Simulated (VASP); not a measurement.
# K2NiO2 (I4/mmm) in VASP: notebook

The runs below take K2NiO2 through single point, with PBE.

Program: VASP 6.6.1. These are calculated values, not measurements. Logs are shortened: lines on timing, memory, paths and dates and some standing lists are left out, and cuts for length are marked.

### Step 1. The structure

Symmetry: I4/mmm, No. 139, tetragonal system. The conventional cell has a = 3.924 Å, b = 3.924 Å, c = 12.744 Å, α = 90.00°, β = 90.00°, γ = 90.00°. Around K (site symmetry 4mm) lie 5 O at 2.69 to 2.79 Å. Ni (site symmetry 4/mmm) has 2 O at 1.67 Å as nearest neighbours. O (site symmetry 4mm) is surrounded by 1 Ni at 1.67 Å.

### Step 2. Single point, PBE

Contents of INCAR:

```
SYSTEM = K2NiO2
PREC = Accurate ; ENCUT = 520
EDIFF = 1E-7 ; ISMEAR = -1
SIGMA = 0.1 ; LREAL = .FALSE.
LASPH = .TRUE. ; NELM = 60
ALGO = Fast ; ISIF = 2
LWAVE = .FALSE. ; LCHARG = .FALSE.
GGA = PE ; NBANDS = 28
```

Contents of KPOINTS:

```
regular mesh
0
G
  5 5 5
  0 0 0
```

Contents of POSCAR:

```
K2NiO2
1.0
    0.0000000000      3.9238110000      0.0000000000
    3.9238110000      0.0000000000      0.0000000000
    1.9619050000      1.9619050000     -6.3721230000
K Ni O
2 1 2
Direct
    0.6574000000      0.6574000000      0.6852000000
    0.3426000000      0.3426000000      0.3148000000
    0.0000000000      0.0000000000      0.0000000000
    0.8686000000      0.8686000000      0.2628000000
    0.1314000000      0.1314000000      0.7372000000
```

Potentials or basis: VASP PAW PBE potentials, release 64 (K_sv, Ni, O).

Command:

```bash
> cat potpaw_PBE.64/K_sv/POTCAR potpaw_PBE.64/Ni/POTCAR potpaw_PBE.64/O/POTCAR > POTCAR
> mpirun -np 1 vasp_std > vasp.out
```

OUTCAR:

```text
SYSTEM = K2NiO2
   PREC = Accurate
   ENCUT = 520
   EDIFF = 1E-7
   ISMEAR = -1
   LREAL = .FALSE.
   LASPH = .TRUE.
   NELM = 60
   ISIF = 2
   GGA = PE

 ion  position               nearest neighbor table
   1  0.657  0.657  0.685-   4 2.69   5 2.79   5 2.79   5 2.79   5 2.79   3 3.42   3 3.42   3 3.42
                             3 3.42   2 3.64   2 3.64   2 3.64   2 3.64
   2  0.343  0.343  0.315-   5 2.69   4 2.79   4 2.79   4 2.79   4 2.79   3 3.42   3 3.42   3 3.42
                             3 3.42   1 3.64   1 3.64   1 3.64   1 3.64
   3  0.000  0.000  0.000-   4 1.67   5 1.67   1 3.42   2 3.42   1 3.42   1 3.42   2 3.42   2 3.42
                             1 3.42   2 3.42
   4  0.869  0.869  0.263-   3 1.67   1 2.69   2 2.79   2 2.79   2 2.79   2 2.79
   5  0.131  0.131  0.737-   3 1.67   2 2.69   1 2.79   1 2.79   1 2.79   1 2.79

  LATTYP: Found a body centered tetragonal cell.
 ALAT       =     3.9238110000
 C/A-ratio  =     3.2479255499

  Lattice vectors:

 A1 = (  -1.9619050000,   1.9619060000,   6.3721230000)
 A2 = (   1.9619060000,  -1.9619050000,   6.3721230000)
 A3 = (   1.9619050000,   1.9619050000,  -6.3721230000)

Analysis of symmetry for initial positions (statically):
=====================================================================
 Subroutine PRICEL returns:
 Original cell was already a primitive cell.

 Routine SETGRP: Setting up the symmetry group for a
 body centered tetragonal supercell.

 Subroutine GETGRP returns: Found 16 space group operations
 (whereof 16 operations were pure point group operations)
 out of a pool of 16 trial point group operations.

The static configuration has the point symmetry D_4h.

Analysis of symmetry for dynamics (positions and initial velocities):
=====================================================================
 Subroutine PRICEL returns:
 Original cell was already a primitive cell.

 Routine SETGRP: Setting up the symmetry group for a
 body centered tetragonal supercell.

 Subroutine GETGRP returns: Found 16 space group operations
 (whereof 16 operations were pure point group operations)
 out of a pool of 16 trial point group operations.

The dynamic configuration has the point symmetry D_4h.

 Subroutine INISYM returns: Found 16 space group operations
 (whereof 16 operations are pure point group operations),
 and found     1 'primitive' translations

----------------------------------------------------------------------------------------

                                     Primitive cell

  volume of cell :      98.1071

  direct lattice vectors                    reciprocal lattice vectors
     0.000000000  3.923811000  0.000000000     0.000000000  0.254854273  0.078466764
     3.923811000  0.000000000  0.000000000     0.254854273  0.000000000  0.078466764
     1.961905000  1.961905000 -6.372123000     0.000000000  0.000000000 -0.156933568

  length of vectors
     3.923811000  3.923811000  6.949970790     0.266660334  0.266660334  0.156933568

  position of ions in fractional coordinates (direct lattice)
     0.657400000  0.657400000  0.685200000
     0.342600000  0.342600000  0.314800000
     0.000000000  0.000000000  0.000000000
     0.868600000  0.868600000  0.262800000
     0.131400000  0.131400000  0.737200000

  ion indices of the primitive-cell ions
   primitive index   ion index
                 1           1
                 2           2
                 3           3
                 4           4
                 5           5

----------------------------------------------------------------------------------------

 KPOINTS: regular mesh

Automatic generation of k-mesh.
 Grid dimensions read from file:
 generate k-points for:    5    5    5

 Generating k-lattice:

  Cartesian coordinates                     Fractional coordinates (reciprocal lattice)
     0.000000000  0.050970855  0.015693353     0.200000000  0.000000000  0.000000000
     0.050970855  0.000000000  0.015693353     0.000000000  0.200000000  0.000000000
     0.000000000  0.000000000 -0.031386714     0.000000000  0.000000000  0.200000000

  Length of vectors
     0.053332067  0.053332067  0.031386714

  Shift w.r.t. Gamma in fractional coordinates (k-lattice)
     0.000000000  0.000000000  0.000000000

 Subroutine IBZKPT returns following result:
 ===========================================

 Found     18 irreducible k-points:

 Following reciprocal coordinates:
            Coordinates               Weight
  0.000000  0.000000  0.000000      1.000000
  0.200000  0.000000  0.000000      8.000000
  0.400000  0.000000  0.000000      8.000000
  0.200000  0.200000  0.000000      8.000000
  0.400000  0.200000  0.000000     16.000000
 -0.400000  0.200000 -0.000000     16.000000
[... 10 lines left out ...]
  0.000000  0.000000  0.400000      2.000000
 -0.200000  0.000000  0.400000      4.000000
   k-points           NKPTS =     18   k-points in BZ     NKDIM =     18   number of bands    NBANDS=     28
   number of dos      NEDOS =    301   number of ions     NIONS =      5
   total plane-waves  NPLWV =  48600
   dimension x,y,z NGX =    30 NGY =   30 NGZ =   54
   dimension x,y,z NGXF=    60 NGYF=   60 NGZF=  108
   ions per type =               2   1   2
   NGX,Y,Z   is equivalent  to a cutoff of  12.71, 12.71, 12.92 a.u.
   NGXF,Y,Z  is equivalent  to a cutoff of  25.42, 25.42, 25.83 a.u.
 SYSTEM =  K2NiO2
   PREC   = accura    normal or accurate (medium, high low for compatibility)
   ISTART =      0    job   : 0-new  1-cont  2-samecut
   ICHARG =      2    charge: 1-file 2-atom 10-const
   ISPIN  =      1    spin polarized calculation?
   LNONCOLLINEAR =      F non collinear calculations
   LSORBIT =      F    spin-orbit coupling
   LASPH  =      T    aspherical Exc in radial PAW
   ENCUT  =  520.0 eV  38.22 Ry    6.18 a.u.   7.30  7.30 12.92*2*pi/ulx,y,z
   NELM   =     60;   NELMIN=  2; NELMDL= -5     # of ELM steps
   EDIFF  = 0.1E-06   stopping-criterion for ELM
   LREAL  =      F    real-space projection
   EDIFFG = 0.1E-05   stopping-criterion for IOM
   NSW    =      0    number of steps for IOM
   IBRION =     -1    ionic relax: 0-MD 1-quasi-New 2-CG
   NFREE  =      0    steps in history (QN), initial steepest desc. (CG)
   ISIF   =      2    stress and relaxation
   ISYM   =      2    0-nonsym 1-usesym 2-fastsym
   POTIM  = 0.5000    time-step for ionic-motion
   TEBEG  =    0.0;   TEEND  =   0.0 temperature during run
   PSTRESS=    0.0 pullay stress
   NELECT =      40.0000    total number of electrons
   NUPDOWN=      -1.0000    fix difference up-down
   EMIN   =  10.00;   EMAX   =-10.00  energy-range for DOS
   EFERMI =   0.00;   METHOD = LEGACY
   ISMEAR =    -1;   SIGMA  =   0.10  broadening in eV -4-tet -1-fermi 0-gaus
   EFERMI_NEDOS =   21; number of points for ismear=-14 and -15
   IALGO  =     68    algorithm
   IMIX   =      4    mixing-type and parameters
     AMIX     =   0.40;   BMIX     =  1.00
     AMIX_MAG =   1.60;   BMIX_MAG =  1.00
  volume/ion in A,a.u.               =      19.62       132.41
  Fermi-wavevector in a.u.,A,eV,Ry     =   1.213933  2.294001 20.049999  1.473633
  Thomas-Fermi vector in A             =   2.349369
   LORBIT       =      0    0 simple, 1 ext, 2 COOP (PROOUT), +10 PAW based schemes
   GGA     = PE    functional components
   LHFCALC =     F    Hartree Fock is set to
   AEXX    =    0.0000 exact exchange contribution
   IVDW    =     0    specifies the selected vdW correction
   LEPSILON=     F    determine dielectric tensor
   LRPA    =     F    only Hartree local field effects (RPA)
 non-spin polarized calculation
 RMM-DIIS sequential band-by-band and
  energy-cutoff  :      520.00
  volume of cell :       98.11
 maximum number of plane-waves:      2655
 NGX is ok and might be reduce to    30
   NGX = 15   NGY = 15   NGZ = 25

 number of electron      39.9999988 magnetization

 Free energy of the ion-electron system (eV)
  ---------------------------------------------------
  ext. energy  EPLUGINS =         0.00000000
  ---------------------------------------------------
  free energy    TOTEN  =       -22.78743637 eV

  energy without entropy =      -22.53630175  energy(sigma->0) =      -22.66186906

 E-fermi :   1.1307     XC(G=0):  -8.6868

 val. band max:        1.1243476120   @ k =  -0.4000   0.4000   0.0000
 cond. band min:       1.1337969352   @ k =   0.4000   0.4000   0.2000
 fundamental gap:      0.0094493232
 Fermi energy:         1.1307076666

 k-point     1 :       0.0000    0.0000    0.0000
  band No.  band energies     occupation
      1     -28.3721      2.00000
      2     -28.2934      2.00000
      3     -16.5469      2.00000
      4     -16.0556      2.00000
      5     -12.1210      2.00000
      6     -11.8480      2.00000
[... 20 lines left out ...]
     27       8.8480      0.00000
     28       8.9355      0.00000

 k-point     2 :       0.2000    0.0000    0.0000
  band No.  band energies     occupation
      1     -28.3584      2.00000
      2     -28.2947      2.00000
      3     -16.5757      2.00000
      4     -16.0788      2.00000
      5     -12.0837      2.00000
      6     -11.8340      2.00000
[... 20 lines left out ...]
     27       8.7270      0.00000
     28       8.8407      0.00000

 k-point     3 :       0.4000    0.0000    0.0000
  band No.  band energies     occupation
      1     -28.3289      2.00000
      2     -28.3041      2.00000
      3     -16.6226      2.00000
      4     -16.1170      2.00000
      5     -11.9830      2.00000
      6     -11.8585      2.00000
[... 20 lines left out ...]
     27       9.0457      0.00000
     28       9.3485      0.00000

 k-point     4 :       0.2000    0.2000    0.0000
  band No.  band energies     occupation
      1     -28.3456      2.00000
      2     -28.2958      2.00000
      3     -16.5867      2.00000
      4     -16.0762      2.00000
      5     -12.0286      2.00000
      6     -11.9383      2.00000
[... 392 lines left out ...]
     27       8.7714      0.00000
     28       9.1350      0.00000

 k-point    17 :       0.0000    0.0000    0.4000
  band No.  band energies     occupation
      1     -28.3668      2.00000
      2     -28.2988      2.00000
      3     -16.5795      2.00000
      4     -16.0240      2.00000
      5     -12.0228      2.00000
      6     -11.8546      2.00000
[... 20 lines left out ...]
     27       7.8317      0.00000
     28       8.3848      0.00000

 k-point    18 :      -0.2000    0.0000    0.4000
  band No.  band energies     occupation
      1     -28.3532      2.00000
      2     -28.3000      2.00000
      3     -16.6019      2.00000
      4     -16.0535      2.00000
      5     -11.9847      2.00000
      6     -11.8598      2.00000
[... 20 lines left out ...]
     27       8.3374      0.00000
     28       8.8098      0.00000

------------------------ aborting loop because EDIFF is reached ----------------------------------------

  FORCE on cell =-STRESS in cart. coord.  units (eV):
  Direction    XX          YY          ZZ          XY          YZ          ZX
  --------------------------------------------------------------------------------------
  -------------------------------------------------------------------------------------
  Total        0.7712953      0.7712953      3.3412473      0.0000000      0.0000003      0.0000003
  in kB       12.5959511     12.5959511     54.5655944      0.0000000      0.0000043      0.0000043
  external PRESSURE =      26.5858322 kB  Pullay stress =       0.0000000 kB

 VOLUME and BASIS-vectors are now :
 -----------------------------------------------------------------------------
  energy-cutoff  :      520.00
  volume of cell :       98.11
      direct lattice vectors                 reciprocal lattice vectors
     0.000000000  3.923811000  0.000000000     0.000000000  0.254854273  0.078466764
     3.923811000  0.000000000  0.000000000     0.254854273  0.000000000  0.078466764
     1.961905000  1.961905000 -6.372123000     0.000000000  0.000000000 -0.156933568

 POSITION                                       TOTAL-FORCE (eV/Angst)
 -----------------------------------------------------------------------------------
      3.92381      3.92381     -4.36618        -0.000000     -0.000000     -0.241309
      1.96191      1.96191     -2.00594         0.000000      0.000000      0.241309
      0.00000      0.00000      0.00000        -0.000000     -0.000000      0.000000
      3.92381      3.92381     -1.67459        -0.000000     -0.000000     -0.820442
      1.96191      1.96191     -4.69753         0.000000      0.000000      0.820442
 -----------------------------------------------------------------------------------
    total drift:                               -0.000000     -0.000000     -0.000000

  FREE ENERGIE OF THE ION-ELECTRON SYSTEM (eV)
  ---------------------------------------------------
  free  energy   TOTEN  =       -22.7874363684 eV

  energy  without entropy=      -22.5363017503  energy(sigma->0) =      -22.66186906
```

Wall time 3.5 min (1 thread of Intel Xeon Platinum 8488C (Sapphire Rapids), shared host); peak memory 0.23 GiB.

What came out:

* Free energy: -22.7874 eV
* Pressure: 2.7 GPa
* Largest force: 0.820 eV/Å
* Band gap on the k mesh: none (metal or under the smearing width)

Forces on the atoms (eV/Å):
```
K    0.000  0.000 -0.241
K    0.000  0.000  0.241
Ni   0.000  0.000  0.000
O    0.000  0.000 -0.820
O    0.000  0.000  0.820
```

Stress tensor (GPa, compression positive):
```
1.26 0.00 0.00
0.00 1.26 0.00
0.00 0.00 5.46
```

Caveat: the run has no spin polarisation; semilocal functionals often make such compounds metallic where correlation or magnetic order opens a gap, which also shifts bond lengths.

(Continued in part 2 of 2.)
